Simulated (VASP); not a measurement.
# LiVCuO4: magnetic orders, part 2 of 3

Wanted: the lowest of several collinear orders of LiVCuO4. The start is a cell from a database of measured crystal structures.

VASP 6.6.1, plane waves and PAW; the level of theory is named at each step.

Still holding for the runs below: The magnetic state follows from one typed start and may not be the lowest.

So far: Set-up; Magnetic order, start order ferro.

### Step 2. Magnetic order, start order ferro (continued)

Level of this step: PBE, DFT+U (Cu d 6 eV, V d 3.2 eV), spin-polarised, from parallel moments; plane waves and PAW (Li_sv, V_sv, Cu, O) (VASP).

Spin density in the ac plane of the conventional cell at fractional y = 0.250, with atoms of Li and V and O within 0.2 Å of it.

Ten even steps from '0' (0.00 e/Å³) to '9' (0.19 e/Å³), each cell a mean:
```
0036200000015510
0001000000000100
0000000110000000
0000000110000000
0000000000000000
0000000000000000
0000000000000000
0000000000000000
1000000000000001
1000000000000001
0000220000120000
0012881000494100
0001441000252100
0000000000000000
0000000000000000
0000000000000000
0000000000000000
0000000000000000
0000000000000000
0000000000000000
0000000000000000
0000000000000000
0011000000001100
0049410000127710
```
Columns run along a (5.7 Å), rows up along c (8.8 Å), edges of the conventional cell, whose origin can differ from the input's. Atoms in or near the plane, at fractional coordinates: Li at (0.75, 0.25), Li at (0.25, 0.25), V at (0.50, 0.89), V at (0.00, 0.61), O at (0.74, 0.50), O at (0.26, 0.50), O at (0.24, 0.00), O at (0.76, 0.00).

Valence density in the ac plane of the conventional cell at fractional y = 0.250, with atoms of Li and V and O within 0.2 Å of it. It is the smooth field of the valence electrons, not physical close to the nuclei.

Values in e/Å³, 24 rows by 16 columns, each cell a mean:
```
 0  0  2  5  5  2  1  1  2  1  1  4  6  4  1  0
 0  0  1  2  2  1  2  7  9  4  1  1  2  1  0  0
 0  0  0  0  0  1  4 11 13  7  1  0  0  0  0  0
 0  0  0  0  0  0  2  7  8  4  1  0  0  0  0  0
 0  0  0  0  0  0  0  2  2  1  0  0  0  0  0  0
 0  0  0  0  0  0  0  0  0  0  0  0  0  0  0  0
 1  0  0  0  0  0  0  0  0  0  0  0  0  0  0  0
 4  2  0  0  0  0  0  0  0  0  0  0  0  0  1  4
12  6  1  0  0  0  0  0  0  0  0  0  0  0  3 10
12  6  1  1  1  0  0  0  0  0  0  1  1  1  3 10
 5  2  1  2  3  2  1  0  0  0  1  3  3  2  2  4
 1  1  2  5  7  4  1  0  0  1  3  6  6  3  1  1
 0  0  1  4  6  4  1  0  0  0  2  5  5  2  1  0
 0  0  0  1  2  1  0  0  0  0  1  2  2  1  0  0
 0  0  0  0  0  0  0  0  0  0  0  0  0  0  0  0
 0  0  0  0  0  0  0  0  0  0  0  0  0  0  0  0
 0  0  0  1  2  0  0  0  0  0  0  1  2  0  0  0
 0  0  0  5  7  2  0  0  0  0  0  5  7  2  0  0
 0  0  0  3  5  1  0  0  0  0  0  3  5  1  0  0
 0  0  0  0  0  0  0  0  0  0  0  0  0  0  0  0
 0  0  0  0  0  0  0  0  0  0  0  0  0  0  0  0
 0  0  0  1  1  0  0  0  0  0  0  1  1  1  0  0
 0  0  1  3  3  1  0  0  0  0  1  2  4  2  1  0
 0  1  3  7  7  3  1  0  0  0  1  5  7  4  1  0
```
Columns run along a (5.7 Å), rows up along c (8.8 Å), edges of the conventional cell, whose origin can differ from the input's. Atoms in or near the plane, at fractional coordinates: Li at (0.75, 0.25), Li at (0.25, 0.25), V at (0.50, 0.89), V at (0.00, 0.61), O at (0.74, 0.50), O at (0.26, 0.50), O at (0.24, 0.00), O at (0.76, 0.00).

The largest moment at the end is 0.73 μB, and the moments of the cell sum to 2.00 μB.

### Step 3. Magnetic order, start order antiferro

This step: PBE, DFT+U (Cu d 6 eV, V d 3.2 eV), spin-polarised, from moments of both signs; plane waves and PAW (Li_sv, V_sv, Cu, O) (VASP 6.6.1).

INCAR reads:

```
SYSTEM = LiVCuO4
PREC = Normal
ENCUT = 600
EDIFF = 1E-06
NELM = 150
ISMEAR = -1
SIGMA = 0.1
LREAL = .FALSE.
ALGO = Normal
GGA = PE
NBANDS = 68
ISPIN = 2
MAGMOM = 0 0 2 -2 1 -1 0 0 0 0 0 0 0 0
LDAU = .TRUE.
LDAUTYPE = 2
LDAUL = -1 2 2 -1
LDAUU = 0 3.2 6 0
LDAUJ = 0 0 0 0
LDAUPRINT = 1
LASPH = .TRUE.
LMAXMIX = 4
LORBIT = 11
LWAVE = .FALSE.
LCHARG = .TRUE.
KPAR = 4
AMIX = 0.2
BMIX = 1E-04
AMIX_MAG = 0.8
BMIX_MAG = 1E-04
```

POSCAR reads:

```
LiVCuO4
1.0
   -2.8310000000      2.9045000000      4.3790000000
    2.8310000000     -2.9045000000      4.3790000000
    2.8310000000      2.9045000000     -4.3790000000
Li V Cu O
2 2 2 8
Direct
    0.0000000000      0.0000000000      0.5000000000
    0.0000000000      0.5000000000      0.0000000000
    0.6360000000      0.3860000000      0.2500000000
    0.3640000000      0.6140000000      0.7500000000
    0.0000000000      0.0000000000      0.0000000000
    0.5000000000      0.0000000000      0.5000000000
    0.2912000000      0.2748000000      0.0164000000
    0.7584000000      0.2748000000      0.4836000000
    0.7088000000      0.7252000000      0.9836000000
    0.2416000000      0.7252000000      0.5164000000
    0.2493000000      0.2345000000      0.4852000000
    0.2493000000      0.7641000000      0.0148000000
    0.7507000000      0.2359000000      0.9852000000
    0.7507000000      0.7655000000      0.5148000000
```

KPOINTS reads:

```
Automatic mesh
0
Gamma
6 6 6
0 0 0
```

Potentials, in the order of the species: Li_sv, V_sv, Cu and O (PBE family, release 64).

Run with:

```
> mpirun -np 4 vasp_std
```

The program printed:

```text
[... set-up lines as in an earlier step ...]
 entering main loop
       N       E                     dE             d eps       ncg     rms          rms(c)
DAV:   1     0.162441344283E+04    0.16244E+04   -0.54466E+04 12800   0.212E+03
DAV:   2     0.181653788955E+03   -0.14428E+04   -0.13328E+04 13200   0.601E+02
DAV:   3    -0.841040482824E+02   -0.26576E+03   -0.24903E+03 13580   0.245E+02
DAV:   4    -0.110823905333E+03   -0.26720E+02   -0.26348E+02 17944   0.769E+01
DAV:   5    -0.112543658347E+03   -0.17198E+01   -0.17114E+01 21992   0.175E+01    0.715E+01
DAV:   6    -0.848037999521E+02    0.27740E+02   -0.47316E+01 18400   0.747E+01    0.257E+01
DAV:   7    -0.846352975042E+02    0.16850E+00   -0.14233E+01 19984   0.510E+01    0.209E+01
DAV:   8    -0.847770183061E+02   -0.14172E+00   -0.19284E+00 15744   0.702E+00    0.190E+01
DAV:   9    -0.851533402178E+02   -0.37632E+00   -0.10558E+00 17080   0.164E+01    0.555E+00
DAV:  10    -0.850071386684E+02    0.14620E+00   -0.13017E+00 16892   0.127E+01    0.367E+00
DAV:  11    -0.848288935183E+02    0.17825E+00   -0.33796E-01 17936   0.980E+00    0.117E+00
DAV:  12    -0.848266828413E+02    0.22107E-02   -0.65846E-02 18292   0.198E+00    0.495E-01
DAV:  13    -0.848272733778E+02   -0.59054E-03   -0.90756E-03 17808   0.746E-01    0.220E-01
DAV:  14    -0.848277016841E+02   -0.42831E-03   -0.28490E-03 19224   0.848E-01    0.114E-01
DAV:  15    -0.848278271909E+02   -0.12551E-03   -0.45482E-04 19144   0.182E-01    0.698E-02
DAV:  16    -0.848278616654E+02   -0.34475E-04   -0.10443E-04 20768   0.164E-01    0.389E-02
DAV:  17    -0.848278800851E+02   -0.18420E-04   -0.44172E-05 18480   0.864E-02    0.191E-02
DAV:  18    -0.848278811312E+02   -0.10461E-05   -0.11158E-05 16956   0.425E-02    0.981E-03
DAV:  19    -0.848278834580E+02   -0.23268E-05   -0.33543E-06 10852   0.313E-02    0.656E-03
DAV:  20    -0.848278844326E+02   -0.97464E-06   -0.18632E-06  8384   0.167E-02
   1 F= -.84827884E+02 E0= -.84827869E+02  d E =-.313402E-04  mag=    -0.0000
```

The job ended after 3 min (4 MPI ranks of Intel Xeon 6975P-C (Granite Rapids), shared host; peak memory 3.2 GiB).

Parts of OUTCAR (step 3):

```text
 Found     46 irreducible k-points:

   NELECT =     102.0000    total number of electrons

atom =   3  type =  2  l = 2

 onsite density matrix

spin component  1

  0.2350  0.0000  0.0000 -0.0068  0.0000
  0.0000  0.4256 -0.0014  0.0000 -0.0012
  0.0000 -0.0014  0.2409  0.0000  0.0159
 -0.0068  0.0000  0.0000  0.3226  0.0000
  0.0000 -0.0012  0.0159  0.0000  0.3848

spin component  2

  0.2350  0.0000  0.0000  0.0068  0.0000
  0.0000  0.4256  0.0014  0.0000  0.0012
  0.0000  0.0014  0.2409  0.0000  0.0159
  0.0068  0.0000  0.0000  0.3226  0.0000
  0.0000  0.0012  0.0159  0.0000  0.3848

 occupancies and eigenvectors

  o =  0.2345  v =  0.0000  0.0000  0.0000  0.0000  0.0000 -0.9970  0.0000  0.0000  0.0769  0.0000      0.0000  0.0000  0.0000  0.0000  0.0000  0.0000  0.0000  0.0000  0.0000  0.0000
  o =  0.2345  v =  0.9970 -0.0000 -0.0000  0.0769  0.0000  0.0000  0.0000  0.0000  0.0000  0.0000      0.0000  0.0000  0.0000  0.0000  0.0000  0.0000  0.0000  0.0000  0.0000  0.0000
  o =  0.2391  v =  0.0000  0.0000  0.0000  0.0000  0.0000  0.0000 -0.0069  0.9940  0.0000 -0.1087      0.0000  0.0000  0.0000  0.0000  0.0000  0.0000  0.0000  0.0000  0.0000  0.0000
  o =  0.2391  v = -0.0000 -0.0069 -0.9941  0.0000  0.1087  0.0000  0.0000  0.0000  0.0000  0.0000      0.0000  0.0000  0.0000  0.0000  0.0000  0.0000  0.0000  0.0000  0.0000  0.0000
  o =  0.3231  v =  0.0000  0.0000  0.0000  0.0000  0.0000 -0.0769  0.0000  0.0000 -0.9970  0.0000      0.0000  0.0000  0.0000  0.0000  0.0000  0.0000  0.0000  0.0000  0.0000  0.0000
  o =  0.3231  v = -0.0769 -0.0000  0.0000  0.9970 -0.0000  0.0000  0.0000  0.0000  0.0000  0.0000      0.0000  0.0000  0.0000  0.0000  0.0000  0.0000  0.0000  0.0000  0.0000  0.0000
  o =  0.3865  v =  0.0000  0.0000  0.0000  0.0000  0.0000  0.0000  0.0348 -0.1084  0.0000 -0.9935      0.0000  0.0000  0.0000  0.0000  0.0000  0.0000  0.0000  0.0000  0.0000  0.0000
  o =  0.3865  v = -0.0000  0.0348  0.1084  0.0000  0.9935  0.0000  0.0000  0.0000  0.0000  0.0000      0.0000  0.0000  0.0000  0.0000  0.0000  0.0000  0.0000  0.0000  0.0000  0.0000
  o =  0.4256  v =  0.0000  0.0000  0.0000  0.0000  0.0000  0.0000 -0.9994 -0.0106  0.0000 -0.0338      0.0000  0.0000  0.0000  0.0000  0.0000  0.0000  0.0000  0.0000  0.0000  0.0000
  o =  0.4256  v =  0.0000 -0.9994  0.0106 -0.0000  0.0338  0.0000  0.0000  0.0000  0.0000  0.0000      0.0000  0.0000  0.0000  0.0000  0.0000  0.0000  0.0000  0.0000  0.0000  0.0000

atom =   4  type =  2  l = 2

 onsite density matrix

spin component  1

spin component  2

 occupancies and eigenvectors

  o =  0.2345  v = -0.9970  0.0000  0.0000 -0.0769  0.0000  0.0000  0.0000  0.0000  0.0000  0.0000      0.0000  0.0000  0.0000  0.0000  0.0000  0.0000  0.0000  0.0000  0.0000  0.0000
  o =  0.2345  v =  0.0000  0.0000  0.0000  0.0000  0.0000 -0.9970  0.0000  0.0000  0.0769  0.0000      0.0000  0.0000  0.0000  0.0000  0.0000  0.0000  0.0000  0.0000  0.0000  0.0000
  o =  0.2391  v =  0.0000  0.0069  0.9940  0.0000 -0.1087  0.0000  0.0000  0.0000  0.0000  0.0000      0.0000  0.0000  0.0000  0.0000  0.0000  0.0000  0.0000  0.0000  0.0000  0.0000
  o =  0.2391  v =  0.0000  0.0000  0.0000  0.0000  0.0000  0.0000 -0.0069  0.9941  0.0000 -0.1087      0.0000  0.0000  0.0000  0.0000  0.0000  0.0000  0.0000  0.0000  0.0000  0.0000
  o =  0.3231  v = -0.0769  0.0000  0.0000  0.9970  0.0000  0.0000  0.0000  0.0000  0.0000  0.0000      0.0000  0.0000  0.0000  0.0000  0.0000  0.0000  0.0000  0.0000  0.0000  0.0000
  o =  0.3231  v =  0.0000  0.0000  0.0000  0.0000  0.0000 -0.0769  0.0000  0.0000 -0.9970  0.0000      0.0000  0.0000  0.0000  0.0000  0.0000  0.0000  0.0000  0.0000  0.0000  0.0000
  o =  0.3865  v =  0.0000 -0.0348 -0.1084  0.0000 -0.9935  0.0000  0.0000  0.0000  0.0000  0.0000      0.0000  0.0000  0.0000  0.0000  0.0000  0.0000  0.0000  0.0000  0.0000  0.0000
  o =  0.3865  v =  0.0000  0.0000  0.0000  0.0000  0.0000  0.0000  0.0348 -0.1084  0.0000 -0.9935      0.0000  0.0000  0.0000  0.0000  0.0000  0.0000  0.0000  0.0000  0.0000  0.0000
  o =  0.4256  v =  0.0000  0.9994 -0.0106  0.0000 -0.0338  0.0000  0.0000  0.0000  0.0000  0.0000      0.0000  0.0000  0.0000  0.0000  0.0000  0.0000  0.0000  0.0000  0.0000  0.0000
  o =  0.4256  v =  0.0000  0.0000  0.0000  0.0000  0.0000  0.0000 -0.9994 -0.0106  0.0000 -0.0338      0.0000  0.0000  0.0000  0.0000  0.0000  0.0000  0.0000  0.0000  0.0000  0.0000

atom =   5  type =  3  l = 2

 onsite density matrix

spin component  1

  1.0231  0.0000  0.0000  0.0010  0.0000
  0.0000  0.9751  0.0020  0.0000 -0.0006
  0.0000  0.0020  0.9845  0.0000  0.0001
  0.0010  0.0000  0.0000  0.9754  0.0000
  0.0000 -0.0006  0.0001  0.0000  0.9806

spin component  2

  0.3006  0.0000  0.0000 -0.0297  0.0000
  0.0000  0.9732  0.0024  0.0000 -0.0007
  0.0000  0.0024  0.9815  0.0000 -0.0001
 -0.0297  0.0000  0.0000  0.9724  0.0000
  0.0000 -0.0007 -0.0001  0.0000  0.9796

 occupancies and eigenvectors

  o =  0.2993  v =  0.0000  0.0000  0.0000  0.0000  0.0000  0.9990 -0.0000  0.0000  0.0441 -0.0000      0.0000  0.0000  0.0000  0.0000  0.0000  0.0000  0.0000  0.0000  0.0000  0.0000
  o =  0.9725  v =  0.0000  0.0000  0.0000  0.0000  0.0000 -0.0000 -0.9633  0.2525  0.0000 -0.0908      0.0000  0.0000  0.0000  0.0000  0.0000  0.0000  0.0000  0.0000  0.0000  0.0000
[...]
o =  0.9796  v = -0.0000 -0.0610 -0.1236 -0.0000 -0.9905  0.0000  0.0000  0.0000  0.0000  0.0000      0.0000  0.0000  0.0000  0.0000  0.0000  0.0000  0.0000  0.0000  0.0000  0.0000
  o =  0.9807  v =  0.0000  0.0000  0.0000  0.0000  0.0000  0.0000  0.1015  0.0313  0.0000  0.9943      0.0000  0.0000  0.0000  0.0000  0.0000  0.0000  0.0000  0.0000  0.0000  0.0000
  o =  0.9821  v =  0.0000  0.2613 -0.9597  0.0000  0.1037  0.0000  0.0000  0.0000  0.0000  0.0000      0.0000  0.0000  0.0000  0.0000  0.0000  0.0000  0.0000  0.0000  0.0000  0.0000
  o =  0.9849  v =  0.0000  0.0000  0.0000  0.0000  0.0000 -0.0000 -0.1994  0.9799 -0.0000 -0.0105      0.0000  0.0000  0.0000  0.0000  0.0000  0.0000  0.0000  0.0000  0.0000  0.0000
  o =  1.0231  v =  0.0000  0.0000  0.0000  0.0000  0.0000 -0.9998  0.0000 -0.0000  0.0213  0.0000      0.0000  0.0000  0.0000  0.0000  0.0000  0.0000  0.0000  0.0000  0.0000  0.0000

 E-fermi :   4.0108

 spin component 1
 k-point     1 :       0.0000    0.0000    0.0000
  band No.  band energies     occupation
    ...
     47       2.0787      1.00000
     48       2.1205      1.00000
     49       2.1905      1.00000
     50       2.9226      0.99998
     51       3.0130      0.99995
     52       5.3173      0.00000
     53       6.1708      0.00000
     54       6.2398      0.00000
     55       6.5399      0.00000
     56       6.9984      0.00000
    ...

 k-point     2 :       0.1667    0.0000    0.0000
  band No.  band energies     occupation
    ...
     47       2.0466      1.00000
     48       2.1951      1.00000
     49       2.2191      1.00000
     50       2.8414      0.99999
     51       2.9039      0.99998
     52       5.2561      0.00000
     53       6.2080      0.00000
     54       6.2906      0.00000
     55       6.5374      0.00000
     56       6.9546      0.00000
    ...

 k-point     3 :       0.3333   -0.0000    0.0000
  band No.  band energies     occupation
    ...
     47       2.0155      1.00000
     48       2.2771      1.00000
     49       2.3783      1.00000
     50       2.6601      1.00000
     51       2.6818      1.00000
     52       5.1442      0.00001
     53       6.2983      0.00000
     54       6.4002      0.00000
     55       6.5218      0.00000
     56       6.8595      0.00000
    ...

 k-point     4 :       0.5000    0.0000    0.0000
  band No.  band energies     occupation
    ...
     47       2.0260      1.00000
     48       2.2659      1.00000
     49       2.5092      1.00000
     50       2.5278      1.00000
     51       2.5682      1.00000
     52       5.0925      0.00002
     53       6.3572      0.00000
     54       6.4671      0.00000
     55       6.5041      0.00000
     56       6.8009      0.00000
    ...

  Total        3.8502857      4.7670751      3.8778924      0.0000000      0.0000000      0.0000000
  in kB       42.8309152     53.0293607     43.1380141      0.0000000      0.0000000      0.0000000
  external PRESSURE =      46.3327633 kB  Pullay stress =       0.0000000 kB

 POSITION                                       TOTAL-FORCE (eV/Angst)
 -----------------------------------------------------------------------------------
      1.41550      1.45225     -2.18950         0.000000      0.000007      0.000000
      1.41550     -1.45225      2.18950         0.000000      0.000007      0.000000
      0.00000      1.45225      3.38059         0.000000     -0.000013      0.378746
      2.83100      1.45225      0.99841        -0.000000     -0.000013     -0.378746
      0.00000      0.00000      0.00000        -0.000000      0.000017     -0.000003
      0.00000      2.90450      0.00000        -0.000000      0.000017      0.000003
     -0.00000      0.09527      2.40670         0.000000     -0.742866     -0.492537
     -0.00000      2.80923      2.40670        -0.000000      0.742878     -0.492532
      2.83100      2.80923      1.97230         0.000000      0.742878      0.492532
      2.83100      0.09527      1.97230        -0.000000     -0.742866      0.492537
      1.33170      1.45225     -0.00613        -0.313109     -0.000011     -0.255579
      1.49930     -1.45225      4.37287         0.313109     -0.000011     -0.255579
      1.33170      4.35675      0.00613        -0.313109     -0.000011      0.255579
      1.49930      1.45225      4.38513         0.313109     -0.000011      0.255579
 -----------------------------------------------------------------------------------
    total drift:                               -0.000000     -0.000049     -0.000000

  FREE ENERGIE OF THE ION-ELECTRON SYSTEM (eV)
  ---------------------------------------------------
  free  energy   TOTEN  =       -84.8278844326 eV

  energy  without entropy=      -84.8278530924  energy(sigma->0) =      -84.82786876

 total charge
# of ion       s       p       d       tot
------------------------------------------
    1        2.013   0.043   0.000   2.056
    2        2.013   0.043   0.000   2.056
    3        2.406   6.432   3.168  12.006
    4        2.406   6.432   3.168  12.006
    5        0.340   0.375   9.125   9.840
    6        0.340   0.375   9.125   9.840
    7        1.581   3.445   0.000   5.026
    8        1.581   3.445   0.000   5.026
    9        1.581   3.445   0.000   5.026
   10        1.581   3.445   0.000   5.026
   11        1.560   3.482   0.000   5.042
   12        1.560   3.482   0.000   5.042
   13        1.560   3.482   0.000   5.042
   14        1.560   3.482   0.000   5.042
--------------------------------------------------
tot         22.079  41.407  24.587  88.074

 magnetization (x)
# of ion       s       p       d       tot
------------------------------------------
    1        0.000   0.000   0.000   0.000
    2        0.000   0.000   0.000   0.000
    3       -0.000  -0.000   0.000   0.000
    4        0.000   0.000  -0.000  -0.000
    5       -0.000  -0.000   0.731   0.731
    6        0.000   0.000  -0.731  -0.731
    7       -0.000  -0.008   0.000  -0.009
    8        0.000   0.008   0.000   0.009
    9       -0.000  -0.008   0.000  -0.009
   10        0.000   0.008   0.000   0.009
   11        0.000   0.000   0.000   0.000
   12        0.000   0.000   0.000   0.000
   13       -0.000  -0.000   0.000  -0.000
   14       -0.000  -0.000   0.000  -0.000
--------------------------------------------------
tot          0.000   0.000   0.000   0.000

[... 9 parts as in an earlier step ...]

[... 8 further parts left out ...]
```

Numbers from this step:

```yaml
electronic_cycles: 20
free_energy_toten: -84.8279 eV
fermi_energy: 4.011 eV
gap_on_the_k_mesh: 2.080 eV
least_direct_gap_on_the_k_mesh: 2.304 eV
```

Spin moment in the PAW sphere by atom:

| atom | spin moment in the PAW sphere (μB) |
| --- | --- |
| Li1 | 0.000 |
| Li2 | 0.000 |
| V3 | 0.000 |
| V4 | 0.000 |
| Cu5 | 0.731 |
| Cu6 | -0.731 |
| O7 | -0.009 |
| O8 | 0.009 |
| O9 | -0.009 |
| O10 | 0.009 |
| O11 | 0.000 |
| O12 | 0.000 |
| O13 | 0.000 |
| O14 | 0.000 |

Force by atom:

| atom | x (eV/Å) | y (eV/Å) | z (eV/Å) | size |
| --- | --- | --- | --- | --- |
| Li1 | 0.000 | 0.000 | 0.000 | 0.000 |
| Li2 | 0.000 | 0.000 | 0.000 | 0.000 |
| V3 | 0.000 | 0.000 | 0.379 | 0.379 |
| V4 | 0.000 | 0.000 | -0.379 | 0.379 |
| Cu5 | 0.000 | 0.000 | 0.000 | 0.000 |
| Cu6 | 0.000 | 0.000 | 0.000 | 0.000 |
| O7 | 0.000 | -0.743 | -0.493 | 0.891 |
| O8 | 0.000 | 0.743 | -0.493 | 0.891 |
| O9 | 0.000 | 0.743 | 0.493 | 0.891 |
| O10 | 0.000 | -0.743 | 0.493 | 0.891 |
| O11 | -0.313 | 0.000 | -0.256 | 0.404 |
| O12 | 0.313 | 0.000 | -0.256 | 0.404 |
| O13 | -0.313 | 0.000 | 0.256 | 0.404 |
| O14 | 0.313 | 0.000 | 0.256 | 0.404 |

Spin density in the ac plane of the conventional cell at fractional y = 0.250, with atoms of Li and V and O within 0.2 Å of it.

Ten even steps from '_' (-1.12 × 1e-3 e/Å³) to '@' (1.24 × 1e-3 e/Å³), each cell a mean:
```
====++__**============**--======
====++==========================
==============++++++============
================================
================================
================================
================================
================================
================================
==============================++
========--++====================
====--**++::========##__**++====
====++::**++========--%%--======
======================++========
================================
================================
================================
================================
================================
================================
================================
================================
====++==--++====================
====::@@==--========++::++**++==
```
Columns run along a (5.7 Å), rows up along c (8.8 Å), edges of the conventional cell, whose origin can differ from the input's. Atoms in or near the plane, at fractional coordinates: Li at (0.75, 0.25), Li at (0.25, 0.25), V at (0.50, 0.89), V at (0.00, 0.61), O at (0.74, 0.50), O at (0.26, 0.50), O at (0.24, 0.00), O at (0.76, 0.00).

Valence density in the ac plane of the conventional cell at fractional y = 0.250, with atoms of Li and V and O within 0.2 Å of it. It is the smooth field of the valence electrons, not physical close to the nuclei.

Ten even steps from '0' (0 e/Å³) to '9' (13 e/Å³), each cell a mean:
```
0013310110124200
0001101563011000
0000002895100000
0000001563000000
0000000110000000
0000000000000000
0000000000000000
3100000000000002
8400000000000027
9410000000000027
3101210000022113
0013530000144200
0002420000144100
0000100000011000
0000000000000000
0000000000000000
0000100000001000
0003510000035100
0002300000023000
0000000000000000
0000000000000000
0000000000000000
0002200000012100
0015520000135300
```
Columns run along a (5.7 Å), rows up along c (8.8 Å), edges of the conventional cell, whose origin can differ from the input's. Atoms in or near the plane, at fractional coordinates: Li at (0.75, 0.25), Li at (0.25, 0.25), V at (0.50, 0.89), V at (0.00, 0.61), O at (0.74, 0.50), O at (0.26, 0.50), O at (0.24, 0.00), O at (0.76, 0.00).

The largest moment at the end is 0.73 μB, and the moments of the cell sum to 0.00 μB.

(Continued in part 3 of 3.)

[Lines on the potential files, build, host, timing and source positions are cut from VASP's logs without a mark.]

[Logs are printed without paths, hosts, clocks, repeated set-up lines and the standing remarks that a program may print on its own settings, such as how far it seeks lower states.]

[Hosts, paths, dates, database ids (printed as entryN), source tags and the programs' standing remarks are cut or masked in the printed files.]

[Runs that stopped without an error message from VASP are left out.]

[In band tables of VASP the shares of atoms and orbitals are scaled to a sum of 1 inside the atoms' spheres.]
